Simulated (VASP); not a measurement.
The system is LaSb.

```xyz
2
Lattice="0.0000 3.2450 3.2450 3.2450 0.0000 3.2450 3.2450 3.2450 0.0000" Properties=species:S:1:pos:R:3 pbc="T T T"
La    0.0000    0.0000    0.0000
Sb    3.2450    3.2450    3.2450
```

* Program: VASP 6.6.1
* Task: relaxation of cell and atoms
* Functional: r2SCAN
* Potentials or basis: VASP PAW PBE potentials, release 64 (La, Sb)
* Cutoff: 600 eV
* k mesh: 6 × 6 × 6
* Occupations: fermi-dirac, width 0.05 eV
* Spin: no spin polarisation

At the start: pressure 1.9 GPa; volume 34.17 Å³/atom.

Question: How do energy, volume and symmetry change on relaxing?

Answer: Over 3 steps the energy falls by 6.6 meV/atom and the volume is 35.31 Å³/atom (+3.3 %); space group Fm-3m (No. 225, to 0.05 Å).

Step by step:
| step | energy change (eV) | largest force (eV/Å) | pressure (GPa) | volume (Å³) |
| --- | --- | --- | --- | --- |
| 1 | 0.0000 | 0.0000 | 1.92 | 68.34 |
| 2 | -0.0051 | 0.0000 | -1.36 | 72.48 |
| 3 | -0.0133 | 0.0000 | 0.00 | 70.62 |

Final structure:
```yaml
crystal:
  lattice:
    - [0.00000, 3.28062, 3.28062]
    - [3.28062, 0.00000, 3.28062]
    - [3.28062, 3.28062, 0.00000]
  atoms:
    - { symbol: La, position: [0.00000, 0.00000, 0.00000] }
    - { symbol: Sb, position: [0.50000, 0.50000, 0.50000] }
```

Caveat: the PAW data sets were made with another functional, which shifts forces and pressure a little.

The r2SCAN cell relaxation behind this (2 atoms in its input) needed 6.4 min (wall time) on one MPI rank of Intel Xeon Platinum 8259CL (Skylake/Cascade Lake). The command was `mpirun -np 1 vasp_std > vasp.out`. The host was shared with other jobs, which can slow a run.
